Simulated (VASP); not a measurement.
# LiO (P6_3/mmc) in VASP: single point with r2SCAN

Aim: the single point of LiO with r2SCAN.

All numbers are computed with VASP 6.6.1; they aren't measurements. Logs are shortened: lines on timing, memory, paths and dates and some standing lists are left out, and cuts for length are marked.

## Step 1: The structure

Symmetry: P6_3/mmc, No. 194, hexagonal system. The conventional cell has a = 3.112 Å, b = 3.112 Å, c = 7.594 Å, α = 90.00°, β = 90.00°, γ = 120.00°. Li (site symmetry -3m) is surrounded by 6 O at 2.12 Å. Around Li (site symmetry -6m2) lie 6 O at 1.95 Å. O (site symmetry 3m) is surrounded by 1 O at 1.53 Å.

The cell comes from a database or a generator and needn't be the stable form of this composition.

## Step 2: Single point, r2SCAN

POSCAR reads:

```
LiO
1.0
    3.1121095452      0.0000000290      0.0000000000
   -1.5560547977      2.6951659110      0.0000000000
    0.0000000000      0.0000000000      7.5943462897
Li O
4 4
Direct
    0.0000000000      0.0000000000      0.0000000000
    0.0000000000      0.0000000000      0.5000000000
    0.3333333333      0.6666666667      0.2500000000
    0.6666666667      0.3333333333      0.7500000000
    0.3333333333      0.6666666667      0.6493878307
    0.6666666667      0.3333333333      0.1493878307
    0.6666666667      0.3333333333      0.3506121693
    0.3333333333      0.6666666667      0.8506121693
```

INCAR.step1 reads:

```
SYSTEM = LiO
PREC     = Accurate       ! precision mode
ENCUT    = 520            ! plane-wave cutoff, eV
ISMEAR   = -1             ! smearing method
SIGMA    = 0.01           ! smearing width, eV
LREAL    = .False.        ! projectors in reciprocal space
LASPH    = .True.         ! aspherical terms in the spheres
NELM     = 60             ! most SCF steps
NBANDS   = 28             ! bands
GGA      = PE             ! functional
ALGO     = Normal         ! electronic algorithm
EDIFF    = 1E-4           ! SCF threshold, eV
LWAVE    = .True.         ! write WAVECAR
LCHARG   = .False.        ! write CHGCAR
```

INCAR.step2 reads:

```
SYSTEM = LiO
PREC     = Accurate       ! precision mode
ENCUT    = 520            ! plane-wave cutoff, eV
EDIFF    = 1E-6           ! SCF threshold, eV
ISMEAR   = -1             ! smearing method
SIGMA    = 0.01           ! smearing width, eV
LREAL    = .False.        ! projectors in reciprocal space
LASPH    = .True.         ! aspherical terms in the spheres
NELM     = 60             ! most SCF steps
ALGO     = Normal         ! electronic algorithm
ISIF     = 2              ! what is computed and relaxed
LWAVE    = .False.        ! write WAVECAR
LCHARG   = .False.        ! write CHGCAR
METAGGA  = R2SCAN         ! meta-GGA
LMIXTAU  = .True.       
NBANDS   = 28             ! bands
ISTART   = 1
```

KPOINTS reads:

```
regular mesh
0
Gamma
  10 10 4
  0 0 0
```

Potentials or basis: VASP PAW PBE potentials, release 64 (Li_sv, O).

Run with:

```
cat potpaw_PBE.64/Li_sv/POTCAR potpaw_PBE.64/O/POTCAR > POTCAR
cp INCAR.step1 INCAR
mpirun -np 1 vasp_std > vasp.out
cp INCAR.step2 INCAR
mpirun -np 1 vasp_std > vasp.out
```

OUTCAR:

```text
SYSTEM = LiO
   PREC = Accurate
   ENCUT = 520
   EDIFF = 1E-6
   ISMEAR = -1
   LREAL = .False.
   LASPH = .True.
   NELM = 60
   ISIF = 2
   METAGGA = R2SCAN
   ISTART = 1

 ion  position               nearest neighbor table
   1  0.000  0.000  0.000-   6 2.12   8 2.12   8 2.12   6 2.12   6 2.12   8 2.12
   2  0.000  0.000  0.500-   5 2.12   7 2.12   5 2.12   7 2.12   7 2.12   5 2.12
   3  0.333  0.667  0.250-   6 1.95   7 1.95   6 1.95   7 1.95   6 1.95   7 1.95
   4  0.667  0.333  0.750-   5 1.95   8 1.95   5 1.95   8 1.95   5 1.95   8 1.95
   5  0.333  0.667  0.649-   8 1.53   4 1.95   4 1.95   4 1.95   2 2.12   2 2.12   2 2.12
   6  0.667  0.333  0.149-   7 1.53   3 1.95   3 1.95   3 1.95   1 2.12   1 2.12   1 2.12
   7  0.667  0.333  0.351-   6 1.53   3 1.95   3 1.95   3 1.95   2 2.12   2 2.12   2 2.12
   8  0.333  0.667  0.851-   5 1.53   4 1.95   4 1.95   4 1.95   1 2.12   1 2.12   1 2.12

  LATTYP: Found a hexagonal cell.
 ALAT       =     3.1121095452
 C/A-ratio  =     2.4402567388

  Lattice vectors:

 A1 = (   3.1121095452,   0.0000000290,   0.0000000000)
 A2 = (  -1.5560547977,   2.6951659110,   0.0000000000)
 A3 = (   0.0000000000,   0.0000000000,   7.5943462897)

Analysis of symmetry for initial positions (statically):
=====================================================================
 Subroutine PRICEL returns:
 Original cell was already a primitive cell.

 Routine SETGRP: Setting up the symmetry group for a
 hexagonal supercell.

 Subroutine GETGRP returns: Found 24 space group operations
 (whereof 12 operations were pure point group operations)
 out of a pool of 24 trial point group operations.

The static configuration has the point symmetry D_3d.
 The point group associated with its full space group is D_6h.

Analysis of symmetry for dynamics (positions and initial velocities):
=====================================================================
 Subroutine PRICEL returns:
 Original cell was already a primitive cell.

 Routine SETGRP: Setting up the symmetry group for a
 hexagonal supercell.

 Subroutine GETGRP returns: Found 24 space group operations
 (whereof 12 operations were pure point group operations)
 out of a pool of 24 trial point group operations.

The dynamic configuration has the point symmetry D_3d.
 The point group associated with its full space group is D_6h.

 Subroutine INISYM returns: Found 24 space group operations
 (whereof 12 operations are pure point group operations),
 and found     1 'primitive' translations
[... 112 lines left out ...]
   NFREE  =      0    steps in history (QN), initial steepest desc. (CG)
   ISIF   =      2    stress and relaxation
   ISYM   =      2    0-nonsym 1-usesym 2-fastsym
   POTIM  = 0.5000    time-step for ionic-motion
   TEBEG  =    0.0;   TEEND  =   0.0 temperature during run
   PSTRESS=    0.0 pullay stress
   NELECT =      36.0000    total number of electrons
   NUPDOWN=      -1.0000    fix difference up-down
   EMIN   =  10.00;   EMAX   =-10.00  energy-range for DOS
   EFERMI =   0.00;   METHOD = LEGACY
   ISMEAR =    -1;   SIGMA  =   0.01  broadening in eV -4-tet -1-fermi 0-gaus
   EFERMI_NEDOS =   21; number of points for ismear=-14 and -15
   IALGO  =     38    algorithm
   IMIX   =      4    mixing-type and parameters
     AMIX     =   0.40;   BMIX     =  1.00
     AMIX_MAG =   1.60;   BMIX_MAG =  1.00
  volume/ion in A,a.u.               =       7.96        53.73
  Fermi-wavevector in a.u.,A,eV,Ry     =   1.353522  2.557786 24.926180  1.832023
  Thomas-Fermi vector in A             =   2.480771
   LORBIT       =      0    0 simple, 1 ext, 2 COOP (PROOUT), +10 PAW based schemes
   METAGGA = R2SCAN    functional components
   LHFCALC =     F    Hartree Fock is set to
   AEXX    =    0.0000 exact exchange contribution
   IVDW    =     0    specifies the selected vdW correction
   LEPSILON=     F    determine dielectric tensor
   LRPA    =     F    only Hartree local field effects (RPA)
 non-spin polarized calculation
  energy-cutoff  :      520.00
  volume of cell :       63.70
 maximum number of plane-waves:      1740
 NGX is ok and might be reduce to    24
   NGX = 11   NGY = 11   NGZ = 29

 number of electron      35.9999990 magnetization

 Free energy of the ion-electron system (eV)
  ---------------------------------------------------
  ext. energy  EPLUGINS =         0.00000000
  ---------------------------------------------------
  free energy    TOTEN  =       -46.06264464 eV

  energy without entropy =      -46.06264464  energy(sigma->0) =      -46.06264464

 E-fermi :   2.5427     XC(G=0): -10.8465

 val. band max:        2.3175155105   @ k =   0.1000  -0.0000   0.0000
 cond. band min:       5.1598502753   @ k =   0.0000   0.0000   0.0000
 fundamental gap:      2.8423347648
 Fermi energy:         2.5427371410

 k-point     1 :       0.0000    0.0000    0.0000
  band No.  band energies     occupation
      1     -43.0773      2.00000
      2     -43.0699      2.00000
      3     -42.6249      2.00000
      4     -42.6184      2.00000
      5     -19.5624      2.00000
      6     -19.3684      2.00000
[... 733 lines left out ...]
     27      17.5241      0.00000
     28      17.8437      0.00000

 [... further k-points ...]

------------------------ aborting loop because EDIFF is reached ----------------------------------------

  FORCE on cell =-STRESS in cart. coord.  units (eV):
  Direction    XX          YY          ZZ          XY          YZ          ZX
  --------------------------------------------------------------------------------------
  -------------------------------------------------------------------------------------
  Total       -0.2468647     -0.2468647      0.4304405     -0.0000000      0.0000000      0.0000000
  in kB       -6.2092460     -6.2092460     10.8266199     -0.0000000      0.0000000      0.0000000
  external PRESSURE =      -0.5306240 kB  Pullay stress =       0.0000000 kB

 VOLUME and BASIS-vectors are now :
 -----------------------------------------------------------------------------
  energy-cutoff  :      520.00
  volume of cell :       63.70
      direct lattice vectors                 reciprocal lattice vectors
     3.112109545  0.000000029  0.000000000     0.321325448  0.185517338  0.000000000
    -1.556054798  2.695165911  0.000000000    -0.000000003  0.371034670  0.000000000
     0.000000000  0.000000000  7.594346290     0.000000000  0.000000000  0.131676903

 POSITION                                       TOTAL-FORCE (eV/Angst)
 -----------------------------------------------------------------------------------
      0.00000      0.00000      0.00000        -0.000000      0.000000      0.000000
      0.00000      0.00000      3.79717        -0.000000      0.000000      0.000000
     -0.00000      1.79678      1.89859         0.000000     -0.000000      0.000000
      1.55605      0.89839      5.69576        -0.000000      0.000000      0.000000
     -0.00000      1.79678      4.93168        -0.000000      0.000000     -0.209239
      1.55605      0.89839      1.13450         0.000000      0.000000     -0.209239
      1.55605      0.89839      2.66267         0.000000     -0.000000      0.209239
     -0.00000      1.79678      6.45984        -0.000000     -0.000000      0.209239
 -----------------------------------------------------------------------------------
    total drift:                               -0.000000     -0.000000     -0.000000

  FREE ENERGIE OF THE ION-ELECTRON SYSTEM (eV)
  ---------------------------------------------------
  free  energy   TOTEN  =       -46.0626446368 eV

  energy  without entropy=      -46.0626446368  energy(sigma->0) =      -46.06264464
```

OUTCAR.step1:

```text
SYSTEM = LiO
   PREC = Accurate
   ENCUT = 520
   ISMEAR = -1
   LREAL = .False.
   LASPH = .True.
   NELM = 60
[... 991 lines left out ...]
      1.55605      0.89839      1.13450         0.000000      0.000000     -0.368571
      1.55605      0.89839      2.66267         0.000000      0.000000      0.368571
     -0.00000      1.79678      6.45984         0.000000      0.000000      0.368571
 -----------------------------------------------------------------------------------
    total drift:                               -0.000000     -0.000000     -0.000000

  FREE ENERGIE OF THE ION-ELECTRON SYSTEM (eV)
  ---------------------------------------------------
  free  energy   TOTEN  =       -38.8902777821 eV

  energy  without entropy=      -38.8902777821  energy(sigma->0) =      -38.89027778
```

OSZICAR.step1:

```text
N       E                     dE             d eps       ncg     rms          rms(c)
DAV:   1     0.247820945585E+03    0.24782E+03   -0.17840E+04  2352   0.140E+03
DAV:   2    -0.170029945320E+02   -0.26482E+03   -0.25419E+03  2800   0.349E+02
DAV:   3    -0.396098113134E+02   -0.22607E+02   -0.22420E+02  3824   0.839E+01
DAV:   4    -0.411617904767E+02   -0.15520E+01   -0.15468E+01  3488   0.205E+01
DAV:   5    -0.411987410247E+02   -0.36951E-01   -0.36948E-01  3336   0.284E+00    0.114E+01
DAV:   6    -0.390348793633E+02    0.21639E+01   -0.38128E+00  2644   0.112E+01    0.508E+00
DAV:   7    -0.388896700778E+02    0.14521E+00   -0.64806E-01  3400   0.429E+00    0.234E+00
DAV:   8    -0.388891374662E+02    0.53261E-03   -0.14921E-01  2948   0.273E+00    0.359E-01
DAV:   9    -0.388899394351E+02   -0.80197E-03   -0.25620E-02  3172   0.939E-01    0.227E-01
DAV:  10    -0.388901019568E+02   -0.16252E-03   -0.30797E-03  3096   0.324E-01    0.730E-02
DAV:  11    -0.388902705965E+02   -0.16864E-03   -0.19909E-04  2492   0.977E-02    0.177E-02
DAV:  12    -0.388902777821E+02   -0.71856E-05   -0.29872E-05  1740   0.401E-02
   1 F= -.38890278E+02 E0= -.38890278E+02  d E =-.158839E-16
```

Run time: 2.3 min. Hardware: 1 thread of Intel Xeon Platinum 8559C (Emerald Rapids), shared host; peak memory 0.2 GiB.

What came out:

```yaml
Free_energy: -46.0626 eV
Largest_force: 0.209 eV/Å
Band_gap_on_the_k_mesh: 2.84 eV, indirect (least direct gap 2.85 eV)
```

Forces in eV/Å, atoms in the order of the input:
```
Li   0.000  0.000  0.000
Li   0.000  0.000  0.000
Li   0.000  0.000  0.000
Li   0.000  0.000  0.000
O    0.000  0.000 -0.209
O    0.000  0.000 -0.209
O    0.000  0.000  0.209
O    0.000  0.000  0.209
```

Caveat: the cutoff is under 1.25 times the usual one of these potentials, so pressure, stress and relaxed cells hold a basis-set (Pulay) error; the PAW data sets were made with another functional, which shifts forces and pressure a little.
